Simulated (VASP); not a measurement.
# YBRh3 (Pm-3m) in VASP: relaxation of cell and atoms with PBEsol

Aim: the relaxation of cell and atoms of YBRh3 with PBEsol.

Everything below comes from runs of VASP 6.6.1. Logs are shortened: lines on timing, memory, paths and dates and some standing lists are left out, and cuts for length are marked.

### Step 1. Starting point

The structure is cubic, space group Pm-3m (No. 221). The conventional cell has a = 4.164 Å, b = 4.164 Å, c = 4.164 Å, α = 90.00°, β = 90.00°, γ = 90.00°. Y (site symmetry m-3m) is surrounded by 12 Rh at 2.94 Å. B (site symmetry m-3m) has 6 Rh at 2.08 Å as nearest neighbours. Rh (site symmetry 4/mmm) is surrounded by 2 B at 2.08 Å.

### Step 2. Relaxation of cell and atoms, PBEsol

Contents of INCAR:

```
SYSTEM = YBRh3
ALGO     = Fast           ! electronic algorithm
EDIFF    = 1E-6           ! SCF threshold, eV
EDIFFG   = -0.005         ! ionic threshold
ENCUT    = 600            ! plane-wave cutoff, eV
GGA      = PS             ! functional
IBRION   = 2              ! ionic algorithm
ISIF     = 3              ! what is computed and relaxed
ISMEAR   = 0              ! smearing method
LASPH    = .True.         ! aspherical terms in the spheres
LCHARG   = .False.        ! write CHGCAR
LREAL    = .False.        ! projectors in reciprocal space
LWAVE    = .False.        ! write WAVECAR
NELM     = 100            ! most SCF steps
NSW      = 100            ! ionic steps
PREC     = Accurate       ! precision mode
SIGMA    = 0.1            ! smearing width, eV
```

Contents of KPOINTS:

```
k-points
0
Gamma
  8 8 8
  0 0 0
```

Contents of POSCAR:

```
YBRh3
1.0
    4.1641000000      0.0000000000      0.0000000000
    0.0000000000      4.1641000000      0.0000000000
    0.0000000000      0.0000000000      4.1641000000
Y B Rh
1 1 3
Direct
    0.0000000000      0.0000000000      0.0000000000
    0.5000000000      0.5000000000      0.5000000000
    0.0000000000      0.5000000000      0.5000000000
    0.5000000000      0.0000000000      0.5000000000
    0.5000000000      0.5000000000      0.0000000000
```

Potentials or basis: VASP PAW PBE potentials, release 64 (Y_sv, B, Rh_pv).

Started as:

```sh
cat potpaw_PBE.64/Y_sv/POTCAR potpaw_PBE.64/B/POTCAR potpaw_PBE.64/Rh_pv/POTCAR > POTCAR
mpirun -np 1 vasp_std > vasp.out
```

OUTCAR:

```text
SYSTEM = YBRh3
   EDIFF = 1E-6
   EDIFFG = -0.005
   ENCUT = 600
   GGA = PS
   IBRION = 2
   ISIF = 3
   ISMEAR = 0
   LASPH = .True.
   LREAL = .False.
   NELM = 100
   NSW = 100
   PREC = Accurate

 ion  position               nearest neighbor table
   1  0.000  0.000  0.000-   3 2.94   4 2.94   5 2.94   3 2.94   4 2.94   3 2.94   5 2.94   3 2.94
                             4 2.94   5 2.94   4 2.94   5 2.94
   2  0.500  0.500  0.500-   3 2.08   4 2.08   5 2.08   5 2.08   4 2.08   3 2.08
   3  0.000  0.500  0.500-   2 2.08   2 2.08   4 2.94   5 2.94   1 2.94   5 2.94   1 2.94   4 2.94
                             1 2.94   1 2.94   4 2.94   5 2.94   5 2.94   4 2.94
   4  0.500  0.000  0.500-   2 2.08   2 2.08   3 2.94   5 2.94   1 2.94   5 2.94   1 2.94   3 2.94
                             5 2.94   5 2.94   1 2.94   3 2.94   1 2.94   3 2.94
   5  0.500  0.500  0.000-   2 2.08   2 2.08   3 2.94   4 2.94   1 2.94   3 2.94   4 2.94   1 2.94
                             4 2.94   4 2.94   1 2.94   3 2.94   3 2.94   1 2.94

  LATTYP: Found a simple cubic cell.
 ALAT       =     4.1641000000

  Lattice vectors:

 A1 = (   4.1641000000,   0.0000000000,   0.0000000000)
 A2 = (   0.0000000000,   4.1641000000,   0.0000000000)
 A3 = (   0.0000000000,   0.0000000000,   4.1641000000)

Analysis of symmetry for initial positions (statically):
=====================================================================
 Subroutine PRICEL returns:
 Original cell was already a primitive cell.

 Routine SETGRP: Setting up the symmetry group for a
 simple cubic supercell.

 Subroutine GETGRP returns: Found 48 space group operations
 (whereof 48 operations were pure point group operations)
 out of a pool of 48 trial point group operations.

The static configuration has the point symmetry O_h .

Analysis of symmetry for dynamics (positions and initial velocities):
=====================================================================
 Subroutine PRICEL returns:
 Original cell was already a primitive cell.

 Routine SETGRP: Setting up the symmetry group for a
 simple cubic supercell.

 Subroutine GETGRP returns: Found 48 space group operations
 (whereof 48 operations were pure point group operations)
 out of a pool of 48 trial point group operations.

The dynamic configuration has the point symmetry O_h .

 Subroutine INISYM returns: Found 48 space group operations
 (whereof 48 operations are pure point group operations),
 and found     1 'primitive' translations

----------------------------------------------------------------------------------------

                                     Primitive cell

  volume of cell :      72.2044

  direct lattice vectors                    reciprocal lattice vectors
     4.164100000  0.000000000  0.000000000     0.240147931  0.000000000  0.000000000
     0.000000000  4.164100000  0.000000000     0.000000000  0.240147931  0.000000000
     0.000000000  0.000000000  4.164100000     0.000000000  0.000000000  0.240147931

  length of vectors
     4.164100000  4.164100000  4.164100000     0.240147931  0.240147931  0.240147931

  position of ions in fractional coordinates (direct lattice)
     0.000000000  0.000000000  0.000000000
     0.500000000  0.500000000  0.500000000
     0.000000000  0.500000000  0.500000000
     0.500000000  0.000000000  0.500000000
     0.500000000  0.500000000  0.000000000

  ion indices of the primitive-cell ions
   primitive index   ion index
                 1           1
                 2           2
                 3           3
                 4           4
                 5           5

----------------------------------------------------------------------------------------

 KPOINTS: k-points

Automatic generation of k-mesh.
 Grid dimensions read from file:
 generate k-points for:    8    8    8

 Generating k-lattice:

  Cartesian coordinates                     Fractional coordinates (reciprocal lattice)
     0.030018491  0.000000000  0.000000000     0.125000000  0.000000000  0.000000000
     0.000000000  0.030018491  0.000000000     0.000000000  0.125000000  0.000000000
     0.000000000  0.000000000  0.030018491     0.000000000  0.000000000  0.125000000

  Length of vectors
     0.030018491  0.030018491  0.030018491

  Shift w.r.t. Gamma in fractional coordinates (k-lattice)
     0.000000000  0.000000000  0.000000000

 Subroutine IBZKPT returns following result:
 ===========================================

 Found     35 irreducible k-points:

 Following reciprocal coordinates:
            Coordinates               Weight
  0.000000  0.000000  0.000000      1.000000
  0.125000  0.000000  0.000000      6.000000
  0.250000  0.000000  0.000000      6.000000
  0.375000  0.000000  0.000000      6.000000
  0.500000  0.000000  0.000000      3.000000
  0.125000  0.125000  0.000000     12.000000
[... 16 lines left out ...]
  0.375000  0.375000  0.125000     24.000000
  0.500000  0.375000  0.125000     24.000000
 [... further k-points ...]
   k-points           NKPTS =     35   k-points in BZ     NKDIM =     35   number of bands    NBANDS=     35
   number of dos      NEDOS =    301   number of ions     NIONS =      5
   total plane-waves  NPLWV =  46656
   dimension x,y,z NGX =    36 NGY =   36 NGZ =   36
   dimension x,y,z NGXF=    72 NGYF=   72 NGZF=   72
   ions per type =               1   1   3
   NGX,Y,Z   is equivalent  to a cutoff of  14.37, 14.37, 14.37 a.u.
   NGXF,Y,Z  is equivalent  to a cutoff of  28.75, 28.75, 28.75 a.u.
 SYSTEM =  YBRh3
   PREC   = accura    normal or accurate (medium, high low for compatibility)
   ISTART =      0    job   : 0-new  1-cont  2-samecut
   ICHARG =      2    charge: 1-file 2-atom 10-const
   ISPIN  =      1    spin polarized calculation?
   LNONCOLLINEAR =      F non collinear calculations
   LSORBIT =      F    spin-orbit coupling
   LASPH  =      T    aspherical Exc in radial PAW
   ENCUT  =  600.0 eV  44.10 Ry    6.64 a.u.   8.32  8.32  8.32*2*pi/ulx,y,z
   NELM   =    100;   NELMIN=  2; NELMDL= -5     # of ELM steps
   EDIFF  = 0.1E-05   stopping-criterion for ELM
   LREAL  =      F    real-space projection
   EDIFFG = -.5E-02   stopping-criterion for IOM
   NSW    =    100    number of steps for IOM
   IBRION =      2    ionic relax: 0-MD 1-quasi-New 2-CG
   NFREE  =      1    steps in history (QN), initial steepest desc. (CG)
   ISIF   =      3    stress and relaxation
   ISYM   =      2    0-nonsym 1-usesym 2-fastsym
   POTIM  = 0.5000    time-step for ionic-motion
   TEBEG  =    0.0;   TEEND  =   0.0 temperature during run
   PSTRESS=    0.0 pullay stress
   NELECT =      59.0000    total number of electrons
   NUPDOWN=      -1.0000    fix difference up-down
   EMIN   =  10.00;   EMAX   =-10.00  energy-range for DOS
   EFERMI =   0.00;   METHOD = LEGACY
   ISMEAR =     0;   SIGMA  =   0.10  broadening in eV -4-tet -1-fermi 0-gaus
   EFERMI_NEDOS =   21; number of points for ismear=-14 and -15
   IALGO  =     68    algorithm
   IMIX   =      4    mixing-type and parameters
     AMIX     =   0.40;   BMIX     =  1.00
     AMIX_MAG =   1.60;   BMIX_MAG =  1.00
  volume/ion in A,a.u.               =      14.44        97.45
  Fermi-wavevector in a.u.,A,eV,Ry     =   1.530515  2.892255 31.871337  2.342477
  Thomas-Fermi vector in A             =   2.637988
   LORBIT       =      0    0 simple, 1 ext, 2 COOP (PROOUT), +10 PAW based schemes
   GGA     = PS    functional components
   LHFCALC =     F    Hartree Fock is set to
   AEXX    =    0.0000 exact exchange contribution
   IVDW    =     0    specifies the selected vdW correction
   LEPSILON=     F    determine dielectric tensor
   LRPA    =     F    only Hartree local field effects (RPA)
 conjugate gradient relaxation of ions
 non-spin polarized calculation
 RMM-DIIS sequential band-by-band and
 Gauss-broadening in eV      SIGMA  =   0.10
  energy-cutoff  :      600.00
  volume of cell :       72.20
 maximum number of plane-waves:      2469
 NGX is ok and might be reduce to    36
   NGX = 17   NGY = 17   NGZ = 17

--------------------------------------- Ionic step        1  -------------------------------------------

 number of electron      59.0000019 magnetization

 Free energy of the ion-electron system (eV)
  ---------------------------------------------------
  ext. energy  EPLUGINS =         0.00000000
  ---------------------------------------------------
  free energy    TOTEN  =       -42.18262012 eV

  energy without entropy =      -42.16266156  energy(sigma->0) =      -42.17264084

------------------------ aborting loop because EDIFF is reached ----------------------------------------

  FORCE on cell =-STRESS in cart. coord.  units (eV):
  Direction    XX          YY          ZZ          XY          YZ          ZX
  --------------------------------------------------------------------------------------
  -------------------------------------------------------------------------------------
  Total       -0.9837759     -0.9837759     -0.9837759     -0.0000000     -0.0000000      0.0000000
  in kB      -21.8294767    -21.8294767    -21.8294767     -0.0000000     -0.0000000      0.0000000
  external PRESSURE =     -21.8294767 kB  Pullay stress =       0.0000000 kB
[... 102 lines left out ...]
  energy  without entropy=      -42.1684961789  energy(sigma->0) =      -42.17830448

--------------------------------------- Ionic step        4  -------------------------------------------

 number of electron      59.0000026 magnetization

 Free energy of the ion-electron system (eV)
  ---------------------------------------------------
  ext. energy  EPLUGINS =         0.00000000
  ---------------------------------------------------
  free energy    TOTEN  =       -42.18810167 eV

  energy without entropy =      -42.16850217  energy(sigma->0) =      -42.17830192

 E-fermi :   8.5086     XC(G=0): -12.9373

 val. band max:        8.4919837659   @ k =   0.3750   0.1250   0.1250
 cond. band min:       8.5104304081   @ k =   0.5000   0.1250   0.0000
 fundamental gap:      0.0184466422
 Fermi energy:         8.5086268154

 k-point     1 :       0.0000    0.0000    0.0000
  band No.  band energies     occupation
      1     -37.9040      2.00000
      2     -37.9040      2.00000
      3     -37.9040      2.00000
      4     -37.3890      2.00000
      5     -37.3890      2.00000
      6     -37.3890      2.00000
[... 901 lines left out ...]
     34      11.7672      0.00000
     35      11.8575      0.00000

 [... further k-points ...]

------------------------ aborting loop because EDIFF is reached ----------------------------------------

  FORCE on cell =-STRESS in cart. coord.  units (eV):
  Direction    XX          YY          ZZ          XY          YZ          ZX
  --------------------------------------------------------------------------------------
  -------------------------------------------------------------------------------------
  Total        0.0240528      0.0240528      0.0240528     -0.0000000     -0.0000000      0.0000000
  in kB        0.5399189      0.5399189      0.5399189     -0.0000000     -0.0000000      0.0000000
  external PRESSURE =       0.5399189 kB  Pullay stress =       0.0000000 kB
[... 20 lines left out ...]
  FREE ENERGIE OF THE ION-ELECTRON SYSTEM (eV)
  ---------------------------------------------------
  free  energy   TOTEN  =       -42.1881016674 eV

  energy  without entropy=      -42.1685021749  energy(sigma->0) =      -42.17830192

 reached required accuracy - stopping structural energy minimisation
```

Wall time 4.5 min (1 thread of Intel Xeon Platinum 8559C (Emerald Rapids), shared host); peak memory 0.3 GiB.

Results:

```yaml
Free_energy: -42.1881 eV
Relaxed_volume: 14.28 Å³/atom
Relaxed_cell: a = 4.148 Å, b = 4.148 Å, c = 4.148 Å, α = 90.00°, β = 90.00°, γ = 90.00°
Space_group_after_relaxing_to_0.05_Å: Pm-3m (No. 221)
Energy_gained_by_relaxing: 1.1 meV/atom
Ionic_steps: 4
Pressure_after_relaxing: 0.1 GPa
Band_gap_on_the_k_mesh: none (metal or under the smearing width)
```

The path:
```
step  energy change (eV)  largest force (eV/Å)  pressure (GPa)  volume (Å³)
   1              0.0000                0.0000           -2.18        72.20
   2              0.0086                0.0000            3.69        70.17
   3             -0.0055                0.0000           -0.12        71.41
   4             -0.0055                0.0000            0.05        71.38
```

Final structure:
```xyz
5
Lattice="4.1481 0.0000 0.0000 0.0000 4.1481 0.0000 0.0000 0.0000 4.1481" Properties=species:S:1:pos:R:3 pbc="T T T"
Y     0.0000    0.0000    0.0000
B     2.0740    2.0740    2.0740
Rh    0.0000    2.0740    2.0740
Rh    2.0740    0.0000    2.0740
Rh    2.0740    2.0740    0.0000
```

Levels at points of the mesh, in eV from the Fermi level:
| k point | band 25 | band 26 | band 27 | band 28 | band 29 | band 30 | band 31 | band 32 | band 33 | band 34 |
| --- | --- | --- | --- | --- | --- | --- | --- | --- | --- | --- |
| (0.00, 0.00, 0.00) | -1.29 | -0.71 | -0.71 | -0.71 | 0.30 | 0.30 | 0.30 | 0.30 | 3.84 | 3.84 |
| (0.50, 0.00, 0.00) | -1.51 | -1.39 | -1.18 | -1.18 | -0.75 | 0.30 | 1.89 | 1.89 | 3.31 | 3.79 |
| (0.50, 0.50, 0.00) | -2.31 | -2.28 | -1.43 | -1.18 | -0.88 | -0.59 | 1.61 | 1.61 | 3.20 | 3.20 |
| (0.50, 0.50, 0.50) | -1.28 | -1.28 | 0.13 | 0.13 | 0.13 | 1.56 | 1.56 | 1.56 | 2.28 | 2.28 |

Caveat: the PAW data sets were made with another functional, which shifts forces and pressure a little.
